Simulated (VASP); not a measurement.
# TlPd3 (P4/mmm) in VASP: single point with PBEsol

Aim: the single point of TlPd3 with PBEsol.

Everything below comes from runs of VASP 6.6.1. Logs are shortened: lines on timing, memory, paths and dates and some standing lists are left out, and cuts for length are marked.

## Step 1: The crystal as given

Symmetry: P4/mmm, No. 123, tetragonal system. The conventional cell has a = 4.048 Å, b = 4.048 Å, c = 4.065 Å, α = 90.00°, β = 90.00°, γ = 90.00°. Around Tl (site symmetry 4/mmm) lie 12 Pd at 2.86 to 2.87 Å. Pd (site symmetry 4/mmm) has 4 Tl at 2.86 Å and 8 Pd at 2.87 Å as nearest neighbours. Around Pd (site symmetry mmm) lie 8 Pd at 2.86 to 2.87 Å and 4 Tl at 2.87 Å.

The cell comes from a database or a generator and needn't be the stable form of this composition.

## Step 2: Single point, PBEsol

File INCAR:

```
PREC = Accurate ; ENCUT = 520
EDIFF = 1E-6 ; ISMEAR = -1
SIGMA = 0.1 ; LREAL = F
LASPH = T ; NELM = 60
ALGO = Fast ; ISIF = 2
LWAVE = F ; LCHARG = T
GGA = PS ; LELF = T
LVHAR = T ; NBANDS = 30
```

File KPOINTS:

```
regular mesh
0
Gamma
  6 6 6
```

File POSCAR:

```
TlPd3
1.0
    4.0477200000      0.0000000000      0.0000000000
    0.0000000000      4.0477200000      0.0000000000
    0.0000000000      0.0000000000      4.0654000000
Tl Pd
1 3
Direct
    0.0000000000      0.0000000000      0.0000000000
    0.5000000000      0.5000000000      0.0000000000
    0.5000000000      0.0000000000      0.5000000000
    0.0000000000      0.5000000000      0.5000000000
```

Potentials or basis: VASP PAW PBE potentials, release 64 (Tl_d, Pd).

Command:

```bash
$ cat potpaw_PBE.64/Tl_d/POTCAR potpaw_PBE.64/Pd/POTCAR > POTCAR
$ mpirun -np 1 vasp_std > vasp.out
```

OUTCAR:

```text
PREC = Accurate
   ENCUT = 520
   EDIFF = 1E-6
   ISMEAR = -1
   LREAL = F
   LASPH = T
   NELM = 60
   ISIF = 2
   GGA = PS

 ion  position               nearest neighbor table
   1  0.000  0.000  0.000-   2 2.86   2 2.86   2 2.86   2 2.86   4 2.87   3 2.87   4 2.87   4 2.87
                             4 2.87   3 2.87   3 2.87   3 2.87
   2  0.500  0.500  0.000-   1 2.86   1 2.86   1 2.86   1 2.86   4 2.87   3 2.87   3 2.87   3 2.87
                             4 2.87   4 2.87   4 2.87   3 2.87
   3  0.500  0.000  0.500-   4 2.86   4 2.86   4 2.86   4 2.86   2 2.87   2 2.87   2 2.87   2 2.87
                             1 2.87   1 2.87   1 2.87   1 2.87
   4  0.000  0.500  0.500-   3 2.86   3 2.86   3 2.86   3 2.86   2 2.87   1 2.87   2 2.87   1 2.87
                             2 2.87   1 2.87   2 2.87   1 2.87

  LATTYP: Found a simple tetragonal cell.
 ALAT       =     4.0477200000
 C/A-ratio  =     1.0043678911

  Lattice vectors:

 A1 = (   4.0477200000,   0.0000000000,   0.0000000000)
 A2 = (   0.0000000000,   4.0477200000,   0.0000000000)
 A3 = (   0.0000000000,   0.0000000000,   4.0654000000)

Analysis of symmetry for initial positions (statically):
=====================================================================
 Subroutine PRICEL returns:
 Original cell was already a primitive cell.

 Routine SETGRP: Setting up the symmetry group for a
 simple tetragonal supercell.

 Subroutine GETGRP returns: Found 16 space group operations
 (whereof 16 operations were pure point group operations)
 out of a pool of 16 trial point group operations.

The static configuration has the point symmetry D_4h.

Analysis of symmetry for dynamics (positions and initial velocities):
=====================================================================
 Subroutine PRICEL returns:
 Original cell was already a primitive cell.

 Routine SETGRP: Setting up the symmetry group for a
 simple tetragonal supercell.

 Subroutine GETGRP returns: Found 16 space group operations
 (whereof 16 operations were pure point group operations)
 out of a pool of 16 trial point group operations.

The dynamic configuration has the point symmetry D_4h.

 Subroutine INISYM returns: Found 16 space group operations
 (whereof 16 operations are pure point group operations),
 and found     1 'primitive' translations

----------------------------------------------------------------------------------------

                                     Primitive cell

  volume of cell :      66.6077

  direct lattice vectors                    reciprocal lattice vectors
     4.047720000  0.000000000  0.000000000     0.247052662  0.000000000  0.000000000
     0.000000000  4.047720000  0.000000000     0.000000000  0.247052662  0.000000000
     0.000000000  0.000000000  4.065400000     0.000000000  0.000000000  0.245978256

  length of vectors
     4.047720000  4.047720000  4.065400000     0.247052662  0.247052662  0.245978256

  position of ions in fractional coordinates (direct lattice)
     0.000000000  0.000000000  0.000000000
     0.500000000  0.500000000  0.000000000
     0.500000000  0.000000000  0.500000000
     0.000000000  0.500000000  0.500000000

  ion indices of the primitive-cell ions
   primitive index   ion index
                 1           1
                 2           2
                 3           3
                 4           4

----------------------------------------------------------------------------------------

 KPOINTS: regular mesh

Automatic generation of k-mesh.
 Grid dimensions read from file:
 generate k-points for:    6    6    6

 Generating k-lattice:

  Cartesian coordinates                     Fractional coordinates (reciprocal lattice)
     0.041175444  0.000000000  0.000000000     0.166666667  0.000000000  0.000000000
     0.000000000  0.041175444  0.000000000     0.000000000  0.166666667  0.000000000
     0.000000000  0.000000000  0.040996376     0.000000000  0.000000000  0.166666667

  Length of vectors
     0.041175444  0.041175444  0.040996376

  Shift w.r.t. Gamma in fractional coordinates (k-lattice)
     0.000000000  0.000000000  0.000000000

 Subroutine IBZKPT returns following result:
 ===========================================

 Found     40 irreducible k-points:

 Following reciprocal coordinates:
            Coordinates               Weight
  0.000000  0.000000  0.000000      1.000000
  0.166667  0.000000  0.000000      4.000000
  0.333333  0.000000  0.000000      4.000000
  0.500000  0.000000  0.000000      2.000000
  0.166667  0.166667  0.000000      4.000000
  0.333333  0.166667  0.000000      8.000000
[... 16 lines left out ...]
  0.333333  0.000000  0.333333      8.000000
  0.500000  0.000000  0.333333      4.000000
 [... further k-points ...]
   k-points           NKPTS =     40   k-points in BZ     NKDIM =     40   number of bands    NBANDS=     30
   number of dos      NEDOS =    301   number of ions     NIONS =      4
   total plane-waves  NPLWV =  27000
   dimension x,y,z NGX =    30 NGY =   30 NGZ =   30
   dimension x,y,z NGXF=    60 NGYF=   60 NGZF=   60
   ions per type =               1   3
   NGX,Y,Z   is equivalent  to a cutoff of  12.32, 12.32, 12.27 a.u.
   NGXF,Y,Z  is equivalent  to a cutoff of  24.64, 24.64, 24.54 a.u.
 SYSTEM =  unknown system
   PREC   = accura    normal or accurate (medium, high low for compatibility)
   ISTART =      0    job   : 0-new  1-cont  2-samecut
   ICHARG =      2    charge: 1-file 2-atom 10-const
   ISPIN  =      1    spin polarized calculation?
   LNONCOLLINEAR =      F non collinear calculations
   LSORBIT =      F    spin-orbit coupling
   LASPH  =      T    aspherical Exc in radial PAW
   ENCUT  =  520.0 eV  38.22 Ry    6.18 a.u.   7.53  7.53  7.56*2*pi/ulx,y,z
   NELM   =     60;   NELMIN=  2; NELMDL= -5     # of ELM steps
   EDIFF  = 0.1E-05   stopping-criterion for ELM
   LREAL  =      F    real-space projection
   EDIFFG = 0.1E-04   stopping-criterion for IOM
   NSW    =      0    number of steps for IOM
   IBRION =     -1    ionic relax: 0-MD 1-quasi-New 2-CG
   NFREE  =      0    steps in history (QN), initial steepest desc. (CG)
   ISIF   =      2    stress and relaxation
   ISYM   =      2    0-nonsym 1-usesym 2-fastsym
   POTIM  = 0.5000    time-step for ionic-motion
   TEBEG  =    0.0;   TEEND  =   0.0 temperature during run
   PSTRESS=    0.0 pullay stress
   NELECT =      43.0000    total number of electrons
   NUPDOWN=      -1.0000    fix difference up-down
   EMIN   =  10.00;   EMAX   =-10.00  energy-range for DOS
   EFERMI =   0.00;   METHOD = LEGACY
   ISMEAR =    -1;   SIGMA  =   0.10  broadening in eV -4-tet -1-fermi 0-gaus
   EFERMI_NEDOS =   21; number of points for ismear=-14 and -15
   IALGO  =     68    algorithm
   IMIX   =      4    mixing-type and parameters
     AMIX     =   0.40;   BMIX     =  1.00
     AMIX_MAG =   1.60;   BMIX_MAG =  1.00
  volume/ion in A,a.u.               =      16.65       112.37
  Fermi-wavevector in a.u.,A,eV,Ry     =   1.414891  2.673756 27.237719  2.001916
  Thomas-Fermi vector in A             =   2.536386
   LORBIT       =      0    0 simple, 1 ext, 2 COOP (PROOUT), +10 PAW based schemes
   GGA     = PS    functional components
   LHFCALC =     F    Hartree Fock is set to
   AEXX    =    0.0000 exact exchange contribution
   IVDW    =     0    specifies the selected vdW correction
   LEPSILON=     F    determine dielectric tensor
   LRPA    =     F    only Hartree local field effects (RPA)
 non-spin polarized calculation
 RMM-DIIS sequential band-by-band and
  energy-cutoff  :      520.00
  volume of cell :       66.61
 maximum number of plane-waves:      1809
   NGX = 15   NGY = 15   NGZ = 15

 number of electron      42.9999992 magnetization

 Free energy of the ion-electron system (eV)
  ---------------------------------------------------
  ext. energy  EPLUGINS =         0.00000000
  ---------------------------------------------------
  free energy    TOTEN  =       -21.35982928 eV

  energy without entropy =      -21.25271428  energy(sigma->0) =      -21.30627178

 E-fermi :   9.1654     XC(G=0): -12.8130

 val. band max:        9.1517492774   @ k =   0.5000   0.5000   0.0000
 cond. band min:       9.2893829804   @ k =   0.0000   0.0000   0.0000
 fundamental gap:      0.1376337031
 Fermi energy:         9.1654165206

 k-point     1 :       0.0000    0.0000    0.0000
  band No.  band energies     occupation
      1      -2.1523      2.00000
      2      -2.1487      2.00000
      3      -2.0211      2.00000
      4      -2.0160      2.00000
      5      -2.0160      2.00000
      6      -0.1484      2.00000
[... 22 lines left out ...]
     29      19.3466      0.00000
     30      19.3466      0.00000

 k-point     2 :       0.1667    0.0000    0.0000
  band No.  band energies     occupation
      1      -2.1250      2.00000
      2      -2.0902      2.00000
      3      -2.0086      2.00000
      4      -1.9988      2.00000
      5      -1.9946      2.00000
      6       0.1284      2.00000
[... 22 lines left out ...]
     29      19.0735      0.00000
     30      19.2404      0.00000

 k-point     3 :       0.3333    0.0000    0.0000
  band No.  band energies     occupation
      1      -2.0753      2.00000
      2      -1.9935      2.00000
      3      -1.9706      2.00000
      4      -1.9531      2.00000
      5      -1.9507      2.00000
      6       0.9025      2.00000
[... 22 lines left out ...]
     29      18.4287      0.00000
     30      18.5577      0.00000

 k-point     4 :       0.5000    0.0000    0.0000
  band No.  band energies     occupation
      1      -2.0505      2.00000
      2      -1.9860      2.00000
      3      -1.9297      2.00000
      4      -1.9282      2.00000
      5      -1.9120      2.00000
      6       1.5890      2.00000
[... 616 lines left out ...]
     29      19.3465      0.00000
     30      20.5719      0.00000

 k-point    23 :       0.3333    0.0000    0.3333
  band No.  band energies     occupation
      1      -2.0329      2.00000
      2      -1.9789      2.00000
      3      -1.9495      2.00000
      4      -1.9394      2.00000
      5      -1.8398      2.00000
      6       1.6604      2.00000
[... 22 lines left out ...]
     29      19.2120      0.00000
     30      19.6355      0.00000

 k-point    24 :       0.5000    0.0000    0.3333
  band No.  band energies     occupation
      1      -2.0418      2.00000
      2      -1.9726      2.00000
      3      -1.9397      2.00000
      4      -1.9287      2.00000
      5      -1.7866      2.00000
      6       2.0641      2.00000
[... 22 lines left out ...]
     29      19.9948      0.00000
     30      20.6059      0.00000

 [... further k-points ...]

------------------------ aborting loop because EDIFF is reached ----------------------------------------

  FORCE on cell =-STRESS in cart. coord.  units (eV):
  Direction    XX          YY          ZZ          XY          YZ          ZX
  --------------------------------------------------------------------------------------
  -------------------------------------------------------------------------------------
  Total       -1.9566905     -1.9566905     -2.0168567      0.0000000      0.0000000      0.0000000
  in kB      -47.0661328    -47.0661328    -48.5133664      0.0000000      0.0000000      0.0000000
  external PRESSURE =     -47.5485440 kB  Pullay stress =       0.0000000 kB

 VOLUME and BASIS-vectors are now :
 -----------------------------------------------------------------------------
  energy-cutoff  :      520.00
  volume of cell :       66.61
      direct lattice vectors                 reciprocal lattice vectors
     4.047720000  0.000000000  0.000000000     0.247052662  0.000000000  0.000000000
     0.000000000  4.047720000  0.000000000     0.000000000  0.247052662  0.000000000
     0.000000000  0.000000000  4.065400000     0.000000000  0.000000000  0.245978256

 POSITION                                       TOTAL-FORCE (eV/Angst)
 -----------------------------------------------------------------------------------
      0.00000      0.00000      0.00000         0.000000      0.000000      0.000000
      2.02386      2.02386      0.00000         0.000000      0.000000      0.000000
      2.02386      0.00000      2.03270         0.000000      0.000000      0.000000
      0.00000      2.02386      2.03270         0.000000      0.000000      0.000000
 -----------------------------------------------------------------------------------
    total drift:                                0.000000      0.000000     -0.000000

  FREE ENERGIE OF THE ION-ELECTRON SYSTEM (eV)
  ---------------------------------------------------
  free  energy   TOTEN  =       -21.3598292753 eV

  energy  without entropy=      -21.2527142822  energy(sigma->0) =      -21.30627178
```

It took 43 s on 1 thread of Intel Xeon Platinum 8488C (Sapphire Rapids), shared host; peak memory 0.21 GiB.

Results:

```yaml
Free_energy: -21.3598 eV
Pressure: -4.8 GPa
Band_gap_on_the_k_mesh: none (metal or under the smearing width)
```

Stress tensor (GPa, compression positive):
```
-4.71  0.00  0.00
 0.00 -4.71  0.00
 0.00  0.00 -4.85
```

Caveat: the PAW data sets were made with another functional, which shifts forces and pressure a little. The run has no spin-orbit coupling, so splittings on Tl are missing.
